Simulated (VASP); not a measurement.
# Al2O3 (Corundum): a set of VASP runs, part 4 of 4

Aim: see what Al2O3 (Corundum) gives as the level of theory, the job and the settings change. The start is a cell from a database of measured crystal structures.

VASP 6.6.1, plane waves and PAW; the level of theory is named at each step.

So far, gap on the k-mesh (eV): step 2 (reference run, PBE) 6.21; step 3 (a single point (PBE, through ASE)) 6.22; step 5 (relaxing cell and atoms (PBE + D3, PBE with D3) 6.02.

**7. Self-consistent run (PBE, through ASE)**

This step: PBE, spin-polarised from a ferromagnetic start; plane waves and PAW (Al, O) (VASP 6.6.1).

A single point gives energy, forces and stress at these settings.

Contents of run.py:

```python
import numpy as np
from ase.calculators.vasp import Vasp
from ase.io import read
from ase.dft.bandgap import bandgap

atoms = read('Al2O3.xyz')

calc = Vasp(
    xc='pbe',
    pp='PBE',
    prec='Accurate',
    encut=520,
    ediff=1e-06,
    nelm=100,
    ismear=0,
    sigma=0.05,
    lreal=False,
    algo='Normal',
    nbands=39,
    ispin=2,
    lorbit=11,
    lwave=False,
    lcharg=False,
    kpar=4,
    isif=2,
    pp_version='54',
    setups={'Al': '', 'O': ''},
    kpts=(5, 5, 5),
    gamma=True,
    txt='vasp.out',
    magmom=[0.5, 0.5, 0.5, 0.5, 0.0, 0.0, 0.0, 0.0, 0.0, 0.0],
)
atoms.calc = calc

print("energy (eV):", round(atoms.get_potential_energy(), 6))
print("Fermi level (eV):", round(calc.get_fermi_level(), 4))
print("forces (eV/A):")
print(np.round(atoms.get_forces(), 4))
print("stress (GPa, Voigt, tension positive):", np.round(atoms.get_stress() * 160.21766, 3))
print("magnetic moment (muB):", round(atoms.get_magnetic_moment(), 3))
gap, p1, p2 = bandgap(calc, direct=False)
print("gap on the mesh (eV):", round(gap, 4))
```

Contents of Al2O3.xyz:

```xyz
10
Lattice="2.3802500000 1.3742379782 4.3318666667 -2.3802500000 1.3742379782 4.3318666667 0.0000000000 -2.7484759565 4.3318666667" Properties=species:S:1:pos:R:3 pbc="T T T"
Al     0.0000000000     -0.0000000001     11.0743304961
Al     0.0000000000     -0.0000000001      8.4190695041
Al     0.0000000000      0.0000000000      1.9212695040
Al     0.0000000000      0.0000000000      4.5765304960
O     -1.6502749300     -0.1098840688      5.4148333334
O      0.7299750700      1.4841220469      5.4148333334
O      0.9202998600     -1.3742379783      5.4148333334
O      1.6502749300      0.1098840687      7.5807666667
O     -0.7299750700     -1.4841220470      7.5807666667
O     -0.9202998600      1.3742379782      7.5807666667
```

Potentials, in the order of the species: Al and O (PBE family, release 54).

Launch:

```console
$ export ASE_VASP_COMMAND="mpirun -np 4 vasp_std"
$ python run.py
```

What it wrote:

```text
energy (eV): -74.751528
Fermi level (eV): 6.4111
forces (eV/A):
[[ 0.      0.     -0.0243]
 [ 0.     -0.      0.0243]
 [ 0.     -0.      0.0243]
 [ 0.      0.     -0.0243]
 [-0.0132 -0.0228  0.    ]
 [-0.0132  0.0228  0.    ]
 [ 0.0263 -0.     -0.    ]
 [ 0.0132  0.0228  0.    ]
 [ 0.0132 -0.0228  0.    ]
 [-0.0263 -0.      0.    ]]
stress (GPa, Voigt, tension positive): [-7.4   -7.4   -6.769  0.    -0.    -0.   ]
magnetic moment (muB): 0.0
gap on the mesh (eV): 6.2146
```

Elapsed: 85 s, on 4 MPI ranks of AMD EPYC 7R43, shared host; peak memory 1.2 GiB.

ASE turned this into the INCAR:

```
ENCUT = 520.000000
SIGMA = 0.050000
EDIFF = 1.00e-06
ALGO = Normal
GGA = PE
PREC = Accurate
ISIF = 2
ISMEAR = 0
ISPIN = 2
KPAR = 4
LORBIT = 11
NBANDS = 39
NELM = 100
MAGMOM = 4*0.5000 6*0.0000
LCHARG = .FALSE.
LWAVE = .FALSE.
LREAL = .FALSE.
```

The KPOINTS that ASE wrote:

```
KPOINTS created by Atomic Simulation Environment
0
Gamma
5 5 5
0 0 0
```

vasp.out:

```text
[... set-up lines as in an earlier step ...]
 entering main loop
       N       E                     dE             d eps       ncg     rms          rms(c)
DAV:   1     0.208836084797E+03    0.20884E+03   -0.25227E+04  2964   0.117E+03
DAV:   2    -0.706338839443E+02   -0.27947E+03   -0.27063E+03  3704   0.268E+02
DAV:   3    -0.825769973133E+02   -0.11943E+02   -0.11898E+02  3816   0.541E+01
DAV:   4    -0.826611826588E+02   -0.84185E-01   -0.84154E-01  3642   0.526E+00
DAV:   5    -0.826621918028E+02   -0.10091E-02   -0.10091E-02  3701   0.565E-01    0.178E+01
DAV:   6    -0.746716411171E+02    0.79906E+01   -0.23003E+01  3669   0.256E+01    0.600E+00
DAV:   7    -0.747291408807E+02   -0.57500E-01   -0.97554E-01  3614   0.446E+00    0.346E+00
DAV:   8    -0.747459777638E+02   -0.16837E-01   -0.66002E-02  3475   0.185E+00    0.196E+00
DAV:   9    -0.747496377989E+02   -0.36600E-02   -0.81157E-03  3645   0.577E-01    0.477E-01
DAV:  10    -0.747510857598E+02   -0.14480E-02   -0.68113E-03  3691   0.400E-01    0.253E-01
DAV:  11    -0.747514799747E+02   -0.39421E-03   -0.34491E-04  3454   0.106E-01    0.809E-02
DAV:  12    -0.747515251684E+02   -0.45194E-04   -0.10698E-04  3499   0.628E-02    0.970E-03
DAV:  13    -0.747515275586E+02   -0.23902E-05   -0.53315E-06  3736   0.139E-02    0.441E-03
DAV:  14    -0.747515280341E+02   -0.47541E-06   -0.11420E-06  2771   0.643E-03
   1 F= -.74751528E+02 E0= -.74751528E+02  d E =-.759954E-16  mag=    -0.0000
```

OUTCAR, selected parts (step 7):

```text
   k-points           NKPTS =     19   k-points in BZ     NKDIM =     19   number of bands    NBANDS=     39

   NELECT =      48.0000    total number of electrons

 E-fermi :   6.4111

 spin component 1
 k-point     1 :       0.0000    0.0000    0.0000
  band No.  band energies     occupation
    ...
     20       5.6493      1.00000
     21       5.6493      1.00000
     22       6.0983      1.00000
     23       6.0983      1.00000
     24       6.1431      1.00000
     25      12.3577      0.00000
     26      15.2808      0.00000
     27      16.8769      0.00000
     28      17.6613      0.00000
     29      17.6613      0.00000
    ...

 k-point     2 :       0.2000   -0.0000    0.0000
  band No.  band energies     occupation
    ...
     20       5.0592      1.00000
     21       5.4236      1.00000
     22       5.7527      1.00000
     23       6.0348      1.00000
     24       6.0711      1.00000
     25      13.2244      0.00000
     26      15.9843      0.00000
     27      16.3391      0.00000
     28      17.1929      0.00000
     29      17.2719      0.00000
    ...

  Total        3.9267582      3.9267582      3.5917828      0.0000000     -0.0000000      0.0000000
  in kB       74.0003707     74.0003707     67.6877066      0.0000000     -0.0000000      0.0000000
  external PRESSURE =      71.8961493 kB  Pullay stress =       0.0000000 kB

 POSITION                                       TOTAL-FORCE (eV/Angst)
 -----------------------------------------------------------------------------------
      0.00000     -0.00000     11.07433         0.000000      0.000000     -0.024287
      0.00000     -0.00000      8.41907         0.000000     -0.000000      0.024287
      0.00000     -0.00000      1.92127         0.000000     -0.000000      0.024287
      0.00000     -0.00000      4.57653         0.000000      0.000000     -0.024287
     -1.65027     -0.10988      5.41483        -0.013172     -0.022815      0.000000
      0.72998      1.48412      5.41483        -0.013172      0.022815      0.000000
      0.92030     -1.37424      5.41483         0.026345     -0.000000     -0.000000
      1.65027      0.10988      7.58077         0.013172      0.022815      0.000000
     -0.72998     -1.48412      7.58077         0.013172     -0.022815      0.000000
     -0.92030      1.37424      7.58077        -0.026345     -0.000000      0.000000
 -----------------------------------------------------------------------------------
    total drift:                                0.000000     -0.000000      0.000000

  FREE ENERGIE OF THE ION-ELECTRON SYSTEM (eV)
  ---------------------------------------------------
  free  energy   TOTEN  =       -74.7515280341 eV

  energy  without entropy=      -74.7515280341  energy(sigma->0) =      -74.75152803

 magnetization (x)
# of ion       s       p       d       tot
------------------------------------------
    1       -0.000  -0.000   0.000  -0.000
    2       -0.000  -0.000   0.000  -0.000
    3       -0.000  -0.000   0.000  -0.000
    4       -0.000  -0.000   0.000  -0.000
    5       -0.000  -0.000   0.000  -0.000
    6       -0.000  -0.000   0.000  -0.000
    7       -0.000  -0.000   0.000  -0.000
    8       -0.000  -0.000   0.000  -0.000
    9       -0.000  -0.000   0.000  -0.000
   10       -0.000  -0.000   0.000  -0.000
--------------------------------------------------
tot         -0.000  -0.000   0.000  -0.000

[... 7 parts as in an earlier step ...]

[... 13 further parts left out ...]
```

Numbers from this step:

```
irreducible k-points           : 19
symmetry operations            : 12
free energy (TOTEN)            : -74.7515 eV
Fermi energy                   : 6.411 eV
pressure                       : 7.190 GPa
gap on the k-mesh              : 6.215 eV
least direct gap on the k-mesh : 6.215 eV
```

The pressure is 7.19 GPa and the largest force 0.026 eV/Å, so the cell is not at a minimum at these settings.

**8. Results**

```yaml
pressure_pbe_7x7x7_mesh: 7.20 GPa (xx, yy, zz: 7.41, 7.41, 6.77)
gap_on_the_k_mesh_pbe_7x7x7_mesh: 6.21 eV
pressure_pbe_5x5x5_mesh: 6.39 GPa (xx, yy, zz: 6.56, 6.56, 6.05)
gap_on_the_k_mesh_pbe_5x5x5_mesh: 6.22 eV
relaxed_volume_pbe_d3_5x5x5_mesh_atoms_displaced_ferromagnetic_start: 8.637 Å³/atom
relaxed_conventional_cell_a_b_c_pbe_d3_5x5x5_mesh_atoms_displaced_ferromagnetic_start: 4.786, 4.786, 13.060 Å; angles 90.0, 90.0, 120.0°
space_group_after_relaxing_within_0p02_a_lengths_above_averaged_to_it: R-3c (No. 167)
pressure_pbe_5x5x5_mesh_ferromagnetic_start: 7.19 GPa (xx, yy, zz: 7.40, 7.40, 6.77)
gap_on_the_k_mesh_pbe_5x5x5_mesh_ferromagnetic_start: 6.21 eV
moment_of_the_cell_pbe_5x5x5_mesh_ferromagnetic_start: 0 μB
```

Total energies from different functionals or data sets have different zeros and can't be compared. Gaps read on different meshes can't be compared where a mesh misses the band edge. Not obtained: total and projected DOS (revPBE + TS), changed input, because the run was refused. Relaxing cell and atoms (PBE + D3, atoms displaced): The cell grew by 1.6 % in volume. Semilocal functionals usually underestimate gaps. No search among competing phases was made, and a listed structure need not be the one stable at ambient conditions. All values are for a static lattice at zero temperature.

Calculation against experiment:

| quantity | measured | PBE |
| --- | --- | --- |
| band gap (least gap) (eV) | 8.7 | 6.21 (-2.49 eV) |

Measured values from pmc:5906618 (2018).

How well it matches: The band gap is off by -2.49 eV: a clear miss. Local and semilocal functionals usually give gaps below the measured ones. An optical gap can lie under the band gap by the exciton's binding. Zero-point and thermal motion shift the measured gap.

[Lines on the potential files, build, host, timing and source positions are cut from VASP's logs without a mark.]

[Logs are printed without paths, hosts, clocks, repeated set-up lines and the standing remarks that a program may print on its own settings, such as how far it seeks lower states.]

[Hosts, paths, dates, database ids (printed as entryN), source tags and the programs' standing remarks are cut or masked in the printed files.]

[A measured line is paired with the nearest computed mode of its activity, which favours agreement.]

[In band tables of VASP the shares of atoms and orbitals are scaled to a sum of 1 inside the atoms' spheres.]
